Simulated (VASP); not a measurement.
# Si (P6/mmm) in VASP: notebook

Runs on Si. Level: PBEsol. Tasks: single point.

All numbers are computed with VASP 6.6.1; they aren't measurements. Logs are shortened: lines on timing, memory, paths and dates and some standing lists are left out, and cuts for length are marked.

### Step 1. The structure

The structure is hexagonal, space group P6/mmm (No. 191). Conventional cell: a = 2.766 Å, b = 2.766 Å, c = 2.213 Å, α = 90.00°, β = 90.00°, γ = 120.00°. Si (site symmetry 6/mmm) is surrounded by 2 Si at 2.21 Å.

This isn't the form of Si at room conditions, which is diamond.

### Step 2. Single point, PBEsol

The input, INCAR:

```
PREC = Accurate
ENCUT = 520
EDIFF = 1E-6
ISMEAR = 0
SIGMA = 0.15
LREAL = False
LASPH = True
NELM = 60
ALGO = Normal
ISIF = 2
LWAVE = False
LCHARG = True
GGA = PS
LELF = True
LVHAR = True
NBANDS = 8
```

The input, KPOINTS:

```
Automatic mesh
0
Gamma
  24 24 22
```

The input, POSCAR:

```
Si
1.0
    2.7664210749      0.0000000000      0.0000000000
   -1.3832105375      2.3957909284      0.0000000000
    0.0000000000      0.0000000000      2.2131020013
Si
1
Direct
    0.0000000000      0.0000000000      0.0000000000
```

Potentials or basis: VASP PAW PBE potentials, release 64 (Si).

On the command line:

```
$ cat potpaw_PBE.64/Si/POTCAR > POTCAR
$ mpirun -np 1 vasp_std > vasp.out
```

OUTCAR:

```text
PREC = Accurate
   ENCUT = 520
   EDIFF = 1E-6
   ISMEAR = 0
   LREAL = False
   LASPH = True
   NELM = 60
   ISIF = 2
   GGA = PS

 ion  position               nearest neighbor table
   1  0.000  0.000  0.000-

  LATTYP: Found a hexagonal cell.
 ALAT       =     2.7664210749
 C/A-ratio  =     0.7999873994

  Lattice vectors:

 A1 = (   2.7664210749,   0.0000000000,   0.0000000000)
 A2 = (  -1.3832105375,   2.3957909284,   0.0000000000)
 A3 = (   0.0000000000,   0.0000000000,   2.2131020013)

Analysis of symmetry for initial positions (statically):
=====================================================================
 Subroutine PRICEL returns:
 Original cell was already a primitive cell.

 Routine SETGRP: Setting up the symmetry group for a
 hexagonal supercell.

 Subroutine GETGRP returns: Found 24 space group operations
 (whereof 24 operations were pure point group operations)
 out of a pool of 24 trial point group operations.

The static configuration has the point symmetry D_6h.

Analysis of symmetry for dynamics (positions and initial velocities):
=====================================================================
 Subroutine PRICEL returns:
 Original cell was already a primitive cell.

 Routine SETGRP: Setting up the symmetry group for a
 hexagonal supercell.

 Subroutine GETGRP returns: Found 24 space group operations
 (whereof 24 operations were pure point group operations)
 out of a pool of 24 trial point group operations.

The dynamic configuration has the point symmetry D_6h.

 Subroutine INISYM returns: Found 24 space group operations
 (whereof 24 operations are pure point group operations),
 and found     1 'primitive' translations

----------------------------------------------------------------------------------------

                                     Primitive cell

  volume of cell :      14.6679

  direct lattice vectors                    reciprocal lattice vectors
     2.766421075  0.000000000  0.000000000     0.361477871  0.208699346  0.000000000
    -1.383210537  2.395790928  0.000000000     0.000000000  0.417398692  0.000000000
     0.000000000  0.000000000  2.213102001     0.000000000  0.000000000  0.451854456

  length of vectors
     2.766421075  2.766421075  2.213102001     0.417398692  0.417398692  0.451854456

  position of ions in fractional coordinates (direct lattice)
     0.000000000  0.000000000  0.000000000

  ion indices of the primitive-cell ions
   primitive index   ion index
                 1           1
[... 70 lines left out ...]
   ENCUT  =  520.0 eV  38.22 Ry    6.18 a.u.   5.14  5.14  4.11*2*pi/ulx,y,z
   NELM   =     60;   NELMIN=  2; NELMDL= -5     # of ELM steps
   EDIFF  = 0.1E-05   stopping-criterion for ELM
   LREAL  =      F    real-space projection
   EDIFFG = 0.1E-04   stopping-criterion for IOM
   NSW    =      0    number of steps for IOM
   IBRION =     -1    ionic relax: 0-MD 1-quasi-New 2-CG
   NFREE  =      0    steps in history (QN), initial steepest desc. (CG)
   ISIF   =      2    stress and relaxation
   ISYM   =      2    0-nonsym 1-usesym 2-fastsym
   POTIM  = 0.5000    time-step for ionic-motion
   TEBEG  =    0.0;   TEEND  =   0.0 temperature during run
   PSTRESS=    0.0 pullay stress
   NELECT =       4.0000    total number of electrons
   NUPDOWN=      -1.0000    fix difference up-down
   EMIN   =  10.00;   EMAX   =-10.00  energy-range for DOS
   EFERMI =   0.00;   METHOD = LEGACY
   ISMEAR =     0;   SIGMA  =   0.15  broadening in eV -4-tet -1-fermi 0-gaus
   EFERMI_NEDOS =   21; number of points for ismear=-14 and -15
   IALGO  =     38    algorithm
   IMIX   =      4    mixing-type and parameters
     AMIX     =   0.40;   BMIX     =  1.00
     AMIX_MAG =   1.60;   BMIX_MAG =  1.00
  volume/ion in A,a.u.               =      14.67        98.98
  Fermi-wavevector in a.u.,A,eV,Ry     =   1.061627  2.006184 15.334472  1.127052
  Thomas-Fermi vector in A             =   2.197050
   LORBIT       =      0    0 simple, 1 ext, 2 COOP (PROOUT), +10 PAW based schemes
   GGA     = PS    functional components
   LHFCALC =     F    Hartree Fock is set to
   AEXX    =    0.0000 exact exchange contribution
   IVDW    =     0    specifies the selected vdW correction
   LEPSILON=     F    determine dielectric tensor
   LRPA    =     F    only Hartree local field effects (RPA)
 non-spin polarized calculation
 Gauss-broadening in eV      SIGMA  =   0.15
  energy-cutoff  :      520.00
  volume of cell :       14.67
 maximum number of plane-waves:       410
 NGX is ok and might be reduce to    24
   NGX = 11   NGY = 11   NGZ =  9

 number of electron       4.0000000 magnetization

 Free energy of the ion-electron system (eV)
  ---------------------------------------------------
  ext. energy  EPLUGINS =         0.00000000
  ---------------------------------------------------
  free energy    TOTEN  =        -5.31276266 eV

  energy without entropy =       -5.30983506  energy(sigma->0) =       -5.31129886

 E-fermi :   9.5747     XC(G=0): -11.1106

 val. band max:        9.5507528216   @ k =   0.2083   0.0833   0.1364
 cond. band min:       9.5871682798   @ k =   0.2917   0.2083   0.2727
 fundamental gap:      0.0364154582
 Fermi energy:         9.5746562891

 k-point     1 :       0.0000    0.0000    0.0000
  band No.  band energies     occupation
      1      -4.5493      2.00000
      2      16.9429      0.00000
      3      16.9429      0.00000
      4      17.6582      0.00000
      5      20.1519      0.00000
      6      20.1519      0.00000
      7      23.2934      0.00000
      8      25.2327      0.00000
[... 243 lines left out ...]
 k-point    24 :       0.4583    0.0417    0.0000
  band No.  band energies     occupation
      1       0.6507      2.00000
      2       2.7677      2.00000
      3      12.0454      0.00000
      4      15.5218      0.00000
      5      27.1193      0.00000
      6      27.2525      0.00000
      7      29.7531      0.00000
      8      32.4415      0.00000

 [... further k-points ...]
[... 5 lines left out ...]
  --------------------------------------------------------------------------------------
  -------------------------------------------------------------------------------------
  Total       -0.9197490     -0.9197490      4.3554715      0.0000000     -0.0000000      0.0000000
  in kB     -100.4641831   -100.4641831    475.7481655      0.0000000     -0.0000000      0.0000000
  external PRESSURE =      91.6065998 kB  Pullay stress =       0.0000000 kB

 VOLUME and BASIS-vectors are now :
 -----------------------------------------------------------------------------
  energy-cutoff  :      520.00
  volume of cell :       14.67
      direct lattice vectors                 reciprocal lattice vectors
     2.766421075  0.000000000  0.000000000     0.361477871  0.208699346  0.000000000
    -1.383210537  2.395790928  0.000000000     0.000000000  0.417398692  0.000000000
     0.000000000  0.000000000  2.213102001     0.000000000  0.000000000  0.451854456

 POSITION                                       TOTAL-FORCE (eV/Angst)
 -----------------------------------------------------------------------------------
      0.00000      0.00000      0.00000         0.000000      0.000000      0.000000
 -----------------------------------------------------------------------------------
    total drift:                                0.000000      0.000000     -0.000000

  FREE ENERGIE OF THE ION-ELECTRON SYSTEM (eV)
  ---------------------------------------------------
  free  energy   TOTEN  =        -5.3127626628 eV

  energy  without entropy=       -5.3098350552  energy(sigma->0) =       -5.31129886
```

stdout:

```text
POSCAR found type information on POSCAR Si
 POSCAR found :  1 types and       1 ions
 scaLAPACK will be used
 -----------------------------------------------------------------------------
|                                                                             |
|                                                                             |
|     You enforced a specific xc type in the INCAR file but a different       |
|     I HOPE YOU KNOW WHAT YOU ARE DOING!                                     |
|                                                                             |
 -----------------------------------------------------------------------------

 LDA part: xc-table for (Slater+PW92), standard interpolation
 POSCAR, INCAR and KPOINTS ok, starting setup
 FFT: planning ... GRIDC
 FFT: planning ... GRID_SOFT
 FFT: planning ... GRID
 WAVECAR not read
 entering main loop
```

Wall time 19 s (1 thread of Intel Xeon 6975P-C (Granite Rapids), shared host); peak memory 0.18 GiB.

What came out:

```
Free energy            : -5.3128 eV
Pressure               : 9.2 GPa
Band gap on the k mesh : none (metal or under the smearing width)
```

Stress tensor (GPa, compression positive):
```
-10.05   0.00   0.00
  0.00 -10.05   0.00
  0.00   0.00  47.57
```

Caveat: the PAW data sets were made with another functional, which shifts forces and pressure a little.

### Step 3. Single point, PBEsol

The input, INCAR:

```
SYSTEM = Si
ALGO = Normal
EDIFF = 1E-6
ENCUT = 520
GGA = PS
ISIF = 2
ISMEAR = 0
LASPH = .True.
LCHARG = .False.
LREAL = .False.
LWAVE = .False.
NBANDS = 8
NELM = 60
PREC = Accurate
SIGMA = 0.15
```

The input, KPOINTS:

```
k-points
0
Gamma
  24 24 22
  0 0 0
```

The input, POSCAR:

```
Si
1.0
    2.4660252040      0.0000000000      0.0000000000
   -1.2330126020      2.1356404731      0.0000000000
    0.0000000000      0.0000000000      2.7851140092
Si
1
Direct
    0.0000000000      0.0000000000      0.0000000000
```

Potentials or basis: VASP PAW PBE potentials, release 64 (Si).

On the command line:

```
$ cat potpaw_PBE.64/Si/POTCAR > POTCAR
$ mpirun -np 1 vasp_std > vasp.out
```

Run time: 20 s. Hardware: 1 thread of Intel Xeon 6975P-C (Granite Rapids), shared host; peak memory 0.18 GiB.

Results (log left out):

* Free energy: -5.3262 eV
* Pressure: 5.4 GPa
* Band gap on the k mesh: none (metal or under the smearing width)

Stress tensor (GPa, compression positive):
```
 16.83   0.00   0.00
  0.00  16.83   0.00
  0.00   0.00 -17.46
```

Levels at points of the mesh, in eV from the Fermi level:
```tsv
k point	band 1	band 2	band 3	band 4	band 5	band 6
(0.00, 0.00, 0.00)	-14.37	3.01	5.00	13.95	13.95	14.11
(0.50, 0.00, 0.00)	-6.77	-6.41	7.44	7.74	9.19	10.94
(0.00, 0.00, 0.50)	-11.48	-7.41	15.42	15.42	15.93	15.93
(0.50, 0.00, 0.50)	-4.59	-2.97	-0.86	1.57	9.46	12.33
```

Caveat: the PAW data sets were made with another functional, which shifts forces and pressure a little.
